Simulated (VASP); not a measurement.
# YTe (Fm-3m) in VASP: a series of runs

Runs on YTe. Level: r2SCAN. Tasks: single point.

All numbers are computed with VASP 6.6.1; they aren't measurements. Logs are shortened: lines on timing, memory, paths and dates and some standing lists are left out, and cuts for length are marked.

### Step 1. The cell of the first run

Symmetry: Fm-3m, No. 225, cubic system. The conventional cell has a = 6.164 Å, b = 6.164 Å, c = 6.164 Å, α = 90.00°, β = 90.00°, γ = 90.00°. Within 4.1 Å of Y (site symmetry m-3m) lie 6 Te at 3.08 Å. Within 4.1 Å of Te (site symmetry m-3m) lie 6 Y at 3.08 Å.

### Step 2. Single point, r2SCAN

Contents of POSCAR:

```
YTe
1.0
    0.0000000000      3.0821408858      3.0821408858
    3.0821408858      0.0000000000      3.0821408858
    3.0821408858      3.0821408858      0.0000000000
Y Te
1 1
Direct
    0.5000000000      0.5000000000      0.5000000000
    0.0000000000      0.0000000000      0.0000000000
```

Contents of INCAR.step1:

```
ALGO = Normal
EDIFF = 1E-4
ENCUT = 520
GGA = PE
ISMEAR = 0
LASPH = True
LCHARG = False
LREAL = False
LWAVE = True
NBANDS = 16
NELM = 100
PREC = Accurate
SIGMA = 0.1
```

Contents of INCAR.step2:

```
ALGO = Normal
EDIFF = 1E-6
ENCUT = 520
ISIF = 2
ISMEAR = 0
ISTART = 1
LASPH = True
LCHARG = False
LMIXTAU = True
LREAL = False
LWAVE = False
METAGGA = R2SCAN
NBANDS = 16
NELM = 100
PREC = Accurate
SIGMA = 0.1
```

Contents of KPOINTS:

```
k-points
0
Gamma
  12 12 12
```

Potentials or basis: VASP PAW PBE potentials, release 64 (Y_sv, Te).

Command:

```bash
$ cat potpaw_PBE.64/Y_sv/POTCAR potpaw_PBE.64/Te/POTCAR > POTCAR
$ cp INCAR.step1 INCAR
$ mpirun -np 1 vasp_std > vasp.out
$ cp INCAR.step2 INCAR
$ mpirun -np 1 vasp_std > vasp.out
```

OUTCAR:

```text
EDIFF = 1E-6
   ENCUT = 520
   ISIF = 2
   ISMEAR = 0
   ISTART = 1
   LASPH = True
   LREAL = False
   METAGGA = R2SCAN
   NELM = 100
   PREC = Accurate

 ion  position               nearest neighbor table
   1  0.500  0.500  0.500-   2 3.08   2 3.08   2 3.08   2 3.08   2 3.08   2 3.08
   2  0.000  0.000  0.000-   1 3.08   1 3.08   1 3.08   1 3.08   1 3.08   1 3.08

  LATTYP: Found a face centered cubic cell.
 ALAT       =     6.1642817716

  Lattice vectors:

 A1 = (   0.0000000000,   3.0821408858,   3.0821408858)
 A2 = (   3.0821408858,   0.0000000000,   3.0821408858)
 A3 = (   3.0821408858,   3.0821408858,   0.0000000000)

Analysis of symmetry for initial positions (statically):
=====================================================================
 Subroutine PRICEL returns:
 Original cell was already a primitive cell.

 Routine SETGRP: Setting up the symmetry group for a
 face centered cubic supercell.

 Subroutine GETGRP returns: Found 48 space group operations
 (whereof 48 operations were pure point group operations)
 out of a pool of 48 trial point group operations.

The static configuration has the point symmetry O_h .

Analysis of symmetry for dynamics (positions and initial velocities):
=====================================================================
 Subroutine PRICEL returns:
 Original cell was already a primitive cell.

 Routine SETGRP: Setting up the symmetry group for a
 face centered cubic supercell.

 Subroutine GETGRP returns: Found 48 space group operations
 (whereof 48 operations were pure point group operations)
 out of a pool of 48 trial point group operations.

The dynamic configuration has the point symmetry O_h .

 Subroutine INISYM returns: Found 48 space group operations
 (whereof 48 operations are pure point group operations),
 and found     1 'primitive' translations

----------------------------------------------------------------------------------------

                                     Primitive cell

  volume of cell :      58.5582

  direct lattice vectors                    reciprocal lattice vectors
     0.000000000  3.082140886  3.082140886    -0.162224901  0.162224901  0.162224901
     3.082140886  0.000000000  3.082140886     0.162224901 -0.162224901  0.162224901
     3.082140886  3.082140886  0.000000000     0.162224901  0.162224901 -0.162224901

  length of vectors
     4.358805442  4.358805442  4.358805442     0.280981771  0.280981771  0.280981771

  position of ions in fractional coordinates (direct lattice)
     0.500000000  0.500000000  0.500000000
     0.000000000  0.000000000  0.000000000

  ion indices of the primitive-cell ions
   primitive index   ion index
                 1           1
                 2           2

----------------------------------------------------------------------------------------

 KPOINTS: k-points

Automatic generation of k-mesh.
 Grid dimensions read from file:
 generate k-points for:   12   12   12

 Generating k-lattice:

  Cartesian coordinates                     Fractional coordinates (reciprocal lattice)
    -0.013518742  0.013518742  0.013518742     0.083333333  0.000000000  0.000000000
     0.013518742 -0.013518742  0.013518742     0.000000000  0.083333333  0.000000000
     0.013518742  0.013518742 -0.013518742     0.000000000  0.000000000  0.083333333

  Length of vectors
     0.023415148  0.023415148  0.023415148

  Shift w.r.t. Gamma in fractional coordinates (k-lattice)
     0.000000000  0.000000000  0.000000000

 Subroutine IBZKPT returns following result:
 ===========================================

 Found     72 irreducible k-points:

 Following reciprocal coordinates:
            Coordinates               Weight
  0.000000  0.000000  0.000000      1.000000
  0.083333  0.000000  0.000000      8.000000
  0.166667  0.000000  0.000000      8.000000
  0.250000  0.000000  0.000000      8.000000
  0.333333  0.000000  0.000000      8.000000
  0.416667  0.000000  0.000000      8.000000
[... 16 lines left out ...]
  0.500000  0.166667  0.000000     24.000000
 -0.416667  0.166667  0.000000     24.000000
 [... further k-points ...]
   k-points           NKPTS =     72   k-points in BZ     NKDIM =     72   number of bands    NBANDS=     16
   number of dos      NEDOS =    301   number of ions     NIONS =      2
   total plane-waves  NPLWV =  32768
   dimension x,y,z NGX =    32 NGY =   32 NGZ =   32
   dimension x,y,z NGXF=    64 NGYF=   64 NGZF=   64
   ions per type =               1   1
   NGX,Y,Z   is equivalent  to a cutoff of  12.20, 12.20, 12.20 a.u.
   NGXF,Y,Z  is equivalent  to a cutoff of  24.41, 24.41, 24.41 a.u.
 SYSTEM =  unknown system
   PREC   = accura    normal or accurate (medium, high low for compatibility)
   ISTART =      1    job   : 0-new  1-cont  2-samecut
   ICHARG =      0    charge: 1-file 2-atom 10-const
   ISPIN  =      1    spin polarized calculation?
   LNONCOLLINEAR =      F non collinear calculations
   LSORBIT =      F    spin-orbit coupling
   LASPH  =      T    aspherical Exc in radial PAW
   ENCUT  =  520.0 eV  38.22 Ry    6.18 a.u.   8.10  8.10  8.10*2*pi/ulx,y,z
   NELM   =    100;   NELMIN=  2; NELMDL=  0     # of ELM steps
   EDIFF  = 0.1E-05   stopping-criterion for ELM
   LREAL  =      F    real-space projection
   EDIFFG = 0.1E-04   stopping-criterion for IOM
   NSW    =      0    number of steps for IOM
   IBRION =     -1    ionic relax: 0-MD 1-quasi-New 2-CG
   NFREE  =      0    steps in history (QN), initial steepest desc. (CG)
   ISIF   =      2    stress and relaxation
   ISYM   =      2    0-nonsym 1-usesym 2-fastsym
   POTIM  = 0.5000    time-step for ionic-motion
   TEBEG  =    0.0;   TEEND  =   0.0 temperature during run
   PSTRESS=    0.0 pullay stress
   NELECT =      17.0000    total number of electrons
   NUPDOWN=      -1.0000    fix difference up-down
   EMIN   =  10.00;   EMAX   =-10.00  energy-range for DOS
   EFERMI =   0.00;   METHOD = LEGACY
   ISMEAR =     0;   SIGMA  =   0.10  broadening in eV -4-tet -1-fermi 0-gaus
   EFERMI_NEDOS =   21; number of points for ismear=-14 and -15
   IALGO  =     38    algorithm
   IMIX   =      4    mixing-type and parameters
     AMIX     =   0.40;   BMIX     =  1.00
     AMIX_MAG =   1.60;   BMIX_MAG =  1.00
  volume/ion in A,a.u.               =      29.28       197.58
  Fermi-wavevector in a.u.,A,eV,Ry     =   1.083998  2.048460 15.987561  1.175053
  Thomas-Fermi vector in A             =   2.220078
   LORBIT       =      0    0 simple, 1 ext, 2 COOP (PROOUT), +10 PAW based schemes
   METAGGA = R2SCAN    functional components
   LHFCALC =     F    Hartree Fock is set to
   AEXX    =    0.0000 exact exchange contribution
   IVDW    =     0    specifies the selected vdW correction
   LEPSILON=     F    determine dielectric tensor
   LRPA    =     F    only Hartree local field effects (RPA)
 non-spin polarized calculation
 Gauss-broadening in eV      SIGMA  =   0.10
  energy-cutoff  :      520.00
  volume of cell :       58.56
 maximum number of plane-waves:      1604
   NGX = 17   NGY = 17   NGZ = 17

 number of electron      17.0000000 magnetization

 Free energy of the ion-electron system (eV)
  ---------------------------------------------------
  ext. energy  EPLUGINS =         0.00000000
  ---------------------------------------------------
  free energy    TOTEN  =       -48.76149876 eV

  energy without entropy =      -48.75830327  energy(sigma->0) =      -48.75990101

 E-fermi :   6.9932     XC(G=0): -10.2268

 val. band max:        6.9766223015   @ k =  -0.0833   0.0833   0.0000
 cond. band min:       7.0187028458   @ k =   0.1667   0.0000   0.0000
 fundamental gap:      0.0420805443
 Fermi energy:         6.9932218337

 k-point     1 :       0.0000    0.0000    0.0000
  band No.  band energies     occupation
      1     -38.6879      2.00000
      2     -18.0159      2.00000
      3     -18.0158      2.00000
      4     -18.0158      2.00000
      5      -6.9200      2.00000
      6       4.2971      2.00000
[... 8 lines left out ...]
     15      12.5607      0.00000
     16      17.0673      0.00000

 k-point     2 :       0.0833    0.0000    0.0000
  band No.  band energies     occupation
      1     -38.6875      2.00000
      2     -18.0244      2.00000
      3     -18.0162      2.00000
      4     -18.0162      2.00000
      5      -6.8589      2.00000
      6       3.8212      2.00000
[... 8 lines left out ...]
     15      12.7873      0.00000
     16      16.0837      0.00000

 k-point     3 :       0.1667    0.0000    0.0000
  band No.  band energies     occupation
      1     -38.6865      2.00000
      2     -18.0477      2.00000
      3     -18.0171      2.00000
      4     -18.0171      2.00000
      5      -6.6857      2.00000
      6       2.8670      2.00000
[... 8 lines left out ...]
     15      13.2480      0.00000
     16      15.0920      0.00000

 k-point     4 :       0.2500    0.0000    0.0000
  band No.  band energies     occupation
      1     -38.6850      2.00000
      2     -18.0792      2.00000
      3     -18.0183      2.00000
      4     -18.0183      2.00000
      5      -6.4308      2.00000
      6       1.8837      2.00000
[... 8 lines left out ...]
     15      13.2865      0.00000
     16      14.3435      0.00000

 k-point     5 :       0.3333    0.0000    0.0000
  band No.  band energies     occupation
      1     -38.6835      2.00000
      2     -18.1102      2.00000
      3     -18.0196      2.00000
      4     -18.0196      2.00000
      5      -6.1484      2.00000
      6       1.0518      2.00000
[... 8 lines left out ...]
     15      13.2524      0.00000
     16      13.2524      0.00000

 k-point     6 :       0.4167    0.0000    0.0000
  band No.  band energies     occupation
      1     -38.6824      2.00000
      2     -18.1327      2.00000
      3     -18.0205      2.00000
      4     -18.0205      2.00000
      5      -5.9182      2.00000
      6       0.4864      2.00000
[... 8 lines left out ...]
     15      12.4459      0.00000
     16      12.4459      0.00000

 k-point     7 :       0.5000    0.0000    0.0000
  band No.  band energies     occupation
      1     -38.6820      2.00000
      2     -18.1408      2.00000
      3     -18.0208      2.00000
      4     -18.0208      2.00000
      5      -5.8275      2.00000
      6       0.2835      2.00000
[... 8 lines left out ...]
     15      12.2449      0.00000
     16      12.2450      0.00000

 k-point     8 :       0.0833    0.0833    0.0000
  band No.  band energies     occupation
      1     -38.6874      2.00000
      2     -18.0232      2.00000
      3     -18.0183      2.00000
      4     -18.0183      2.00000
      5      -6.8403      2.00000
      6       3.5626      2.00000
[... 8 lines left out ...]
     15      12.8652      0.00000
     16      16.1030      0.00000

 k-point     9 :       0.1667    0.0833    0.0000
  band No.  band energies     occupation
      1     -38.6866      2.00000
      2     -18.0404      2.00000
      3     -18.0208      2.00000
      4     -18.0183      2.00000
      5      -6.7095      2.00000
      6       2.8752      2.00000
[... 8 lines left out ...]
     15      13.2861      0.00000
     16      14.9587      0.00000
[... 172 lines left out ...]
 k-point    19 :       0.1667    0.1667    0.0000
  band No.  band energies     occupation
      1     -38.6860      2.00000
      2     -18.0423      2.00000
      3     -18.0251      2.00000
      4     -18.0251      2.00000
      5      -6.6340      2.00000
      6       2.4446      2.00000
[... 8 lines left out ...]
     15      13.6331      0.00000
     16      14.4400      0.00000

 k-point    20 :       0.2500    0.1667    0.0000
  band No.  band energies     occupation
      1     -38.6848      2.00000
      2     -18.0618      2.00000
      3     -18.0289      2.00000
      4     -18.0268      2.00000
      5      -6.4737      2.00000
      6       1.9281      2.00000
[... 8 lines left out ...]
     15      13.3212      0.00000
     16      13.9841      0.00000

 k-point    21 :       0.3333    0.1667    0.0000
  band No.  band energies     occupation
      1     -38.6835      2.00000
      2     -18.0875      2.00000
      3     -18.0311      2.00000
      4     -18.0287      2.00000
      5      -6.2616      2.00000
      6       1.4251      2.00000
[... 8 lines left out ...]
     15      13.0084      0.00000
     16      13.9341      0.00000

 k-point    22 :       0.4167    0.1667    0.0000
  band No.  band energies     occupation
      1     -38.6822      2.00000
      2     -18.1103      2.00000
      3     -18.0327      2.00000
      4     -18.0311      2.00000
      5      -6.0485      2.00000
      6       0.9845      2.00000
[... 8 lines left out ...]
     15      12.4204      0.00000
     16      13.5135      0.00000

 k-point    23 :       0.5000    0.1667    0.0000
  band No.  band energies     occupation
      1     -38.6815      2.00000
      2     -18.1242      2.00000
      3     -18.0377      2.00000
      4     -18.0290      2.00000
      5      -5.8978      2.00000
      6       0.6864      2.00000
[... 8 lines left out ...]
     15      12.5167      0.00000
     16      13.4294      0.00000

 k-point    24 :      -0.4167    0.1667    0.0000
  band No.  band energies     occupation
      1     -38.6814      2.00000
      2     -18.1258      2.00000
      3     -18.0422      2.00000
      4     -18.0253      2.00000
      5      -5.8642      2.00000
      6       0.6171      2.00000
[... 8 lines left out ...]
     15      13.0131      0.00000
     16      13.3582      0.00000

 [... further k-points ...]
[... 5 lines left out ...]
  --------------------------------------------------------------------------------------
  -------------------------------------------------------------------------------------
  Total        0.0067984      0.0067984      0.0067984     -0.0000000      0.0000000     -0.0000000
  in kB        0.1860077      0.1860077      0.1860077     -0.0000000      0.0000000     -0.0000000
  external PRESSURE =       0.1860077 kB  Pullay stress =       0.0000000 kB

 VOLUME and BASIS-vectors are now :
 -----------------------------------------------------------------------------
  energy-cutoff  :      520.00
  volume of cell :       58.56
      direct lattice vectors                 reciprocal lattice vectors
     0.000000000  3.082140886  3.082140886    -0.162224901  0.162224901  0.162224901
     3.082140886  0.000000000  3.082140886     0.162224901 -0.162224901  0.162224901
     3.082140886  3.082140886  0.000000000     0.162224901  0.162224901 -0.162224901

 POSITION                                       TOTAL-FORCE (eV/Angst)
 -----------------------------------------------------------------------------------
      3.08214      3.08214      3.08214        -0.000000     -0.000000     -0.000000
      0.00000      0.00000      0.00000         0.000000      0.000000      0.000000
 -----------------------------------------------------------------------------------
    total drift:                                0.000000     -0.000000      0.000000

  FREE ENERGIE OF THE ION-ELECTRON SYSTEM (eV)
  ---------------------------------------------------
  free  energy   TOTEN  =       -48.7614987582 eV

  energy  without entropy=      -48.7583032680  energy(sigma->0) =      -48.75990101
```

Run time: 73 s. Hardware: 1 thread of Intel Xeon 6975P-C (Granite Rapids), shared host; peak memory 0.24 GiB.

Results:

```yaml
Free_energy: -48.7615 eV
Pressure: 0.0 GPa
Band_gap_on_the_k_mesh: zero (an odd number of electrons rules out a gap without spin polarisation)
```

Levels at points of the mesh, in eV from the Fermi level:
| k point | band 7 | band 8 | band 9 | band 10 | band 11 | band 12 |
| --- | --- | --- | --- | --- | --- | --- |
| (0.00, 0.00, 0.00) | -2.70 | -2.70 | -0.29 | -0.29 | -0.29 | 0.28 |
| (0.50, 0.00, 0.00) | -4.55 | -4.55 | 1.62 | 1.77 | 1.77 | 1.94 |
| (0.50, 0.50, 0.00) | -3.84 | -3.84 | -1.92 | 1.20 | 1.55 | 2.52 |

Caveat: the PAW data sets were made with another functional, which shifts forces and pressure a little; spin-orbit coupling is left out, which moves the levels of the heavy elements.

(Part 1 of 3 ends here.)
